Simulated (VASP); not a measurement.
SrC2: single point with LDA

The system is SrC2.

```
CELL_PARAMETERS angstrom
2.51733 1.45338 2.30666
-2.51733 1.45338 2.30666
0.00000 -2.90676 2.30666
ATOMIC_POSITIONS crystal
Sr 0.00000 0.00000 0.00000
C 0.53995 0.53995 0.69477
C 0.40844 0.40844 0.40844
```

The cell comes from a database or a generator and needn't be the stable form of this composition.

The cell isn't the ideal one: atom 2 (C) moved by (-0.450, +0.000) A along y and z.

| Property | Result |
| --- | --- |
| Program | VASP 6.6.1 |
| Task | single point |
| Functional | LDA |
| Potentials or basis | VASP PAW LDA potentials, release 64 (Sr_sv, C) |
| Cutoff | 520 eV |
| k mesh | 9 × 9 × 9 |
| Occupations | gaussian, width 0.05 eV |
| Spin | no spin polarisation |

```json
{
 "Pressure": "-9.5 GPa",
 "Largest force": "5.081 eV/Å",
 "Band gap on the k mesh": "1.22 eV, indirect (least direct gap 1.94 eV)"
}
```

Forces in eV/Å, atoms in the order of the input:
```
Sr   0.000 -0.166  0.054
C    0.000  2.792 -4.245
C    0.000 -2.626  4.191
```

Stress tensor (GPa, compression positive):
```
 -5.19   0.00   0.00
  0.00  -2.04   3.54
  0.00   3.54 -21.18
```

Levels at points of the mesh, in eV from the valence-band top:
```
           k point  band 7  band 8  band 9  band 10  band 11  band 12
(0.00, 0.00, 0.00)   -2.75   -1.19   -0.72     1.22     1.71     5.06
```

Run time: 2.5 min on 1 thread of Intel(R) Xeon(R) Platinum 8259CL CPU @ 2.50GHz (Skylake/Cascade Lake) (shared host), peak memory 0.26 GiB.

Caveat: an odd mesh through Γ misses points on the zone boundary, where band edges often lie; forces of over 1 eV/Å show positions far from the minimum, so gaps and moduli don't describe the material at rest.
